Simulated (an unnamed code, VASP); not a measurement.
# Cross-check of Mg (hcp) between VASP and the unnamed code, part 2 of 2

One calculation is typed for both programs; each brings its own data sets. How far apart do they land? The cell is taken from a series of runs on this material, whose earlier steps may have relaxed, scaled, displaced or heated it; both programs get it as it stands.

VASP 6.6.1 and the unnamed code.

So far. Step 2 (unnamed code: single point, r2SCANh with an exact-exchange …): The run ends at a pressure of 0.07 GPa.

### 3. VASP: single point, r2SCANh with an exact-exchange share of 0.1

Level of this step: r2SCANh; plane waves and PAW (Mg) (VASP).

The same cell, functional, mesh and smearing now go to VASP, with its own data sets.

Lines of VASP's logs that name or quote its potential files are left out.

The run reads the wave functions of an earlier VASP run, which isn't shown here.

Contents of INCAR:

```
SYSTEM = Mg
PREC = Accurate
ENCUT = 400
EDIFF = 1E-06
NELM = 100
ISMEAR = -1
SIGMA = 0.05
LREAL = .FALSE.
ALGO = Normal
LHFCALC = .TRUE.
AEXX = 0.1
METAGGA = R2SCAN
LASPH = .TRUE.
NBANDS = 8
PRECFOCK = Fast
LORBIT = 11
LWAVE = .FALSE.
LCHARG = .FALSE.
KPAR = 8
ISIF = 2
```

Contents of POSCAR:

```
Mg
1.0
    3.1792161383      0.0000000000      0.0000000000
   -1.5896080691      2.7532819399      0.0000000000
    0.0000000000      0.0000000000      5.1636996085
Mg
2
Direct
    0.3333333333      0.6666666667      0.2500000000
    0.6666666667      0.3333333333      0.7500000000
```

Contents of KPOINTS:

```
Automatic mesh
0
Gamma
8 8 5
0 0 0
```

PAW data sets: Mg (PBE family, release 64).

Run with:

```console
mpirun -np 8 vasp_std
```

Numbers of over 12 decimals in the logs are rounded to 6 here.

Log:

```text
[banner, memory and clock lines left out]
running    8 mpi-ranks, on    1 nodes
 distrk:  each k-point on    1 cores,    8 groups
 distr:  one band on    1 cores,    1 groups

 POSCAR found type information on POSCAR Mg
 POSCAR found :  1 types and       2 ions
|                                                                             |
|           W    W    AA    RRRRR   N    N  II  N    N   GGGG   !!!           |
|           W    W   A  A   R    R  NN   N  II  NN   N  G    G  !!!           |
|           W    W  A    A  R    R  N N  N  II  N N  N  G       !!!           |
|           W WW W  AAAAAA  RRRRR   N  N N  II  N  N N  G  GGG   !            |
|           WW  WW  A    A  R   R   N   NN  II  N   NN  G    G                |
|           W    W  A    A  R    R  N    N  II  N    N   GGGG   !!!           |
|                                                                             |
|     For optimal performance we recommend to set                             |
|       NCORE = 2 up to number-of-cores-per-socket                            |
|     NCORE specifies how many cores store one orbital (NPAR=cpu/NCORE).      |
|     This setting can greatly improve the performance of VASP for DFT.       |
|     The default, NCORE=1 might be grossly inefficient on modern             |
|     multi-core architectures or massively parallel machines. Do your        |
|     Unfortunately you need to use the default for GW and RPA                |
|     calculations (for HF NCORE is supported but not extensively tested      |
|     yet).                                                                   |
|                                                                             |

|                                                                             |
|               ----> ADVICE to this user running VASP <----                  |
|                                                                             |
|     You enforced a specific xc type in the INCAR file but a different       |
|     [... a line on the potential file left out ...]
|     I HOPE YOU KNOW WHAT YOU ARE DOING!                                     |
|                                                                             |

 LDA part: xc-table for (None), standard interpolation
 found WAVECAR, reading the header
 POSCAR, INCAR and KPOINTS ok, starting setup
 FFT: planning ... GRIDC
 FFT: planning ... GRID_SOFT
 FFT: planning ... GRID
 reading WAVECAR
 the WAVECAR file was read successfully
 initial charge from wavefunction
 entering main loop
       N       E                     dE             d eps       ncg     rms          rms(c)
DAV:   1    -0.782474893612E+01   -0.78247E+01   -0.38895E-01   488   0.298E+00    0.165E-01
DAV:   2    -0.782752763713E+01   -0.27787E-02   -0.57469E-03   648   0.448E-01    0.110E-01
DAV:   3    -0.782757996233E+01   -0.52325E-04   -0.86346E-05   584   0.437E-02    0.708E-02
DAV:   4    -0.782751887940E+01    0.61083E-04   -0.23848E-05   560   0.213E-02    0.449E-02
DAV:   5    -0.782748276949E+01    0.36110E-04   -0.94060E-06   584   0.133E-02    0.285E-02
DAV:   6    -0.782746499999E+01    0.17769E-04   -0.36145E-06   520   0.822E-03    0.181E-02
DAV:   7    -0.782745612346E+01    0.88765E-05   -0.13597E-06   256   0.505E-03    0.116E-02
DAV:   8    -0.782745159376E+01    0.45297E-05   -0.57467E-07   280   0.398E-03    0.739E-03
DAV:   9    -0.782744925384E+01    0.23399E-05   -0.22096E-07   240   0.252E-03    0.474E-03
DAV:  10    -0.782744803001E+01    0.12238E-05   -0.85151E-08   240   0.158E-03    0.304E-03
DAV:  11    -0.782744738394E+01    0.64607E-06   -0.34268E-08   240   0.103E-03
   1 F= -.78274474E+01 E0= -.78259750E+01  d E =-.294476E-02
```

OUTCAR, selected parts (step 3):

```text
ion  position               nearest neighbor table
   1  0.333  0.667  0.250-   2 3.17   2 3.17   2 3.17   2 3.17   2 3.17   2 3.17
   2  0.667  0.333  0.750-   1 3.17   1 3.17   1 3.17   1 3.17   1 3.17   1 3.17

  LATTYP: Found a hexagonal cell.
 ALAT       =     3.1792161383
 C/A-ratio  =     1.6242052707

 Subroutine GETGRP returns: Found 24 space group operations
 (whereof 12 operations were pure point group operations)

The static configuration has the point symmetry D_3d.
 The point group associated with its full space group is D_6h.

 Found     30 irreducible k-points:

   k-points           NKPTS =     30   k-points in BZ     NKDIM =    320   number of bands    NBANDS=      8

   dimension x,y,z NGX =    24 NGY =   24 NGZ =   36
   dimension x,y,z NGXF=    48 NGYF=   48 NGZF=   72

   ENCUT  =  400.0 eV  29.40 Ry    5.42 a.u.   5.18  5.18  8.42*2*pi/ulx,y,z

   NELECT =       4.0000    total number of electrons

 k-points in reciprocal lattice and weights: Automatic mesh
   0.00000000  0.00000000  0.00000000       0.003
   0.12500000  0.00000000  0.00000000       0.019
   0.25000000  0.00000000  0.00000000       0.019
   0.37500000  0.00000000  0.00000000       0.019
   0.50000000  0.00000000  0.00000000       0.009
   0.12500000  0.12500000  0.00000000       0.019
   0.25000000  0.12500000  0.00000000       0.038
   0.37500000  0.12500000  0.00000000       0.038
   0.25000000  0.25000000  0.00000000       0.019
[...]
0.25000000  0.25000000  0.40000000       0.038
   0.37500000  0.25000000  0.40000000       0.038

  exchange ACFDT corr.  =         0.00000000  see jH, gK, PRB 81, 115126

 average (electrostatic) potential at core
       1 -40.1311       2 -40.1311

 E-fermi :   2.7405

 k-point     1 :       0.0000    0.0000    0.0000
  band No.  band energies     occupation
      1      -5.2696      2.00000
      2       0.5731      2.00000
      3       1.3549      2.00000
      4      14.8521      0.00000
      5      14.8522      0.00000
      6      15.0374      0.00000
      7      15.0374      0.00000
      8      15.7522      0.00000

 k-point     2 :       0.1250    0.0000    0.0000
  band No.  band energies     occupation
      1      -4.9245      2.00000
      2       0.8987      2.00000
      3       1.6884      2.00000
      4      11.0376      0.00000
      5      13.0135      0.00000
      6      13.7812      0.00000
      7      16.0791      0.00000
      8      16.5915      0.00000

 k-point     3 :       0.2500    0.0000    0.0000
  band No.  band energies     occupation
      1      -3.8937      2.00000
      2       1.8965      2.00000
      3       2.6912      1.45650
      4       7.1515      0.00000
      5      11.6244      0.00000
      6      11.6492      0.00000
      7      12.1847      0.00000
      8      14.3345      0.00000

  Total       -0.1352306     -0.1352306      0.0398672     -0.0000000      0.0000000      0.0000000
  in kB       -4.7935126     -4.7935126      1.4131691     -0.0000000      0.0000000      0.0000000
  external PRESSURE =      -2.7246187 kB  Pullay stress =       0.0000000 kB

  energy-cutoff  :      400.00
  volume of cell :       45.20
      direct lattice vectors                 reciprocal lattice vectors
     3.179216138  0.000000000  0.000000000     0.314542943  0.181601453  0.000000000
    -1.589608069  2.753281940  0.000000000     0.000000000  0.363202905  0.000000000
     0.000000000  0.000000000  5.163699608     0.000000000  0.000000000  0.193659600

 POSITION                                       TOTAL-FORCE (eV/Angst)
 -----------------------------------------------------------------------------------
     -0.00000      1.83552      1.29092        -0.000000      0.000000      0.000000
      1.58961      0.91776      3.87277         0.000000     -0.000000     -0.000000
 -----------------------------------------------------------------------------------
    total drift:                               -0.000000     -0.000000      0.000000

  FREE ENERGIE OF THE ION-ELECTRON SYSTEM (eV)
  ---------------------------------------------------
  free  energy   TOTEN  =        -7.8274473839 eV

  energy  without entropy=       -7.8245026286  energy(sigma->0) =       -7.82597501

 total charge
# of ion       s       p       d       tot
------------------------------------------
    1        0.197   0.133   0.011   0.341
    2        0.197   0.133   0.011   0.341
--------------------------------------------------
tot          0.395   0.266   0.022   0.682

[... 3 further parts left out ...]
```

The run ends at a pressure of -0.27 GPa.

### 4. Differences

Known differences besides the potentials themselves: exact exchange at q = 0 is treated differently, which shows on coarse meshes; VASP keeps PBE cores, the unnamed code makes them for the functional; the data sets hold 20 valence electrons in the unnamed code (on its PAW soft_1 files) and 4 in VASP; the cutoff is 500 eV in the unnamed code and 400 eV in VASP; VASP takes a coarser grid for exact exchange (PRECFOCK = Fast). Total energies have different zeros and are not compared.

The two programs side by side:

| quantity | unnamed code | VASP | difference |
| --- | --- | --- | --- |
| pressure (GPa) | 0.07 | -0.27 | +0.34 |

### 5. Outcome

* difference in pressure (single point, r2SCANh with an exact-exchange share of 0.1): 0.34 GPa

What this shows: The difference in pressure is 0.34 GPa (single point, r2SCANh with an exact-exchange share of 0.1), within the 1 GPa picked in this series as the mark of a large difference. The data sets hold unlike numbers of valence electrons (20 in the unnamed code and 4 in VASP), so part of the differences may come from the potentials. Such differences can come from data sets, numerical settings and the points named under the comparisons, not from the functional's error against experiment.

[Lines on the potential files, build, host, timing and source positions are cut from VASP's logs without a mark.]

[Logs are printed without paths, hosts, clocks, repeated set-up lines and the standing remarks that a program may print on its own settings, such as how far it seeks lower states.]

[Hosts, paths, dates, database ids (printed as entryN), source tags and the programs' standing remarks are cut or masked in the printed files.]

[VASP runs that did not converge can be left out without a line of their own.]
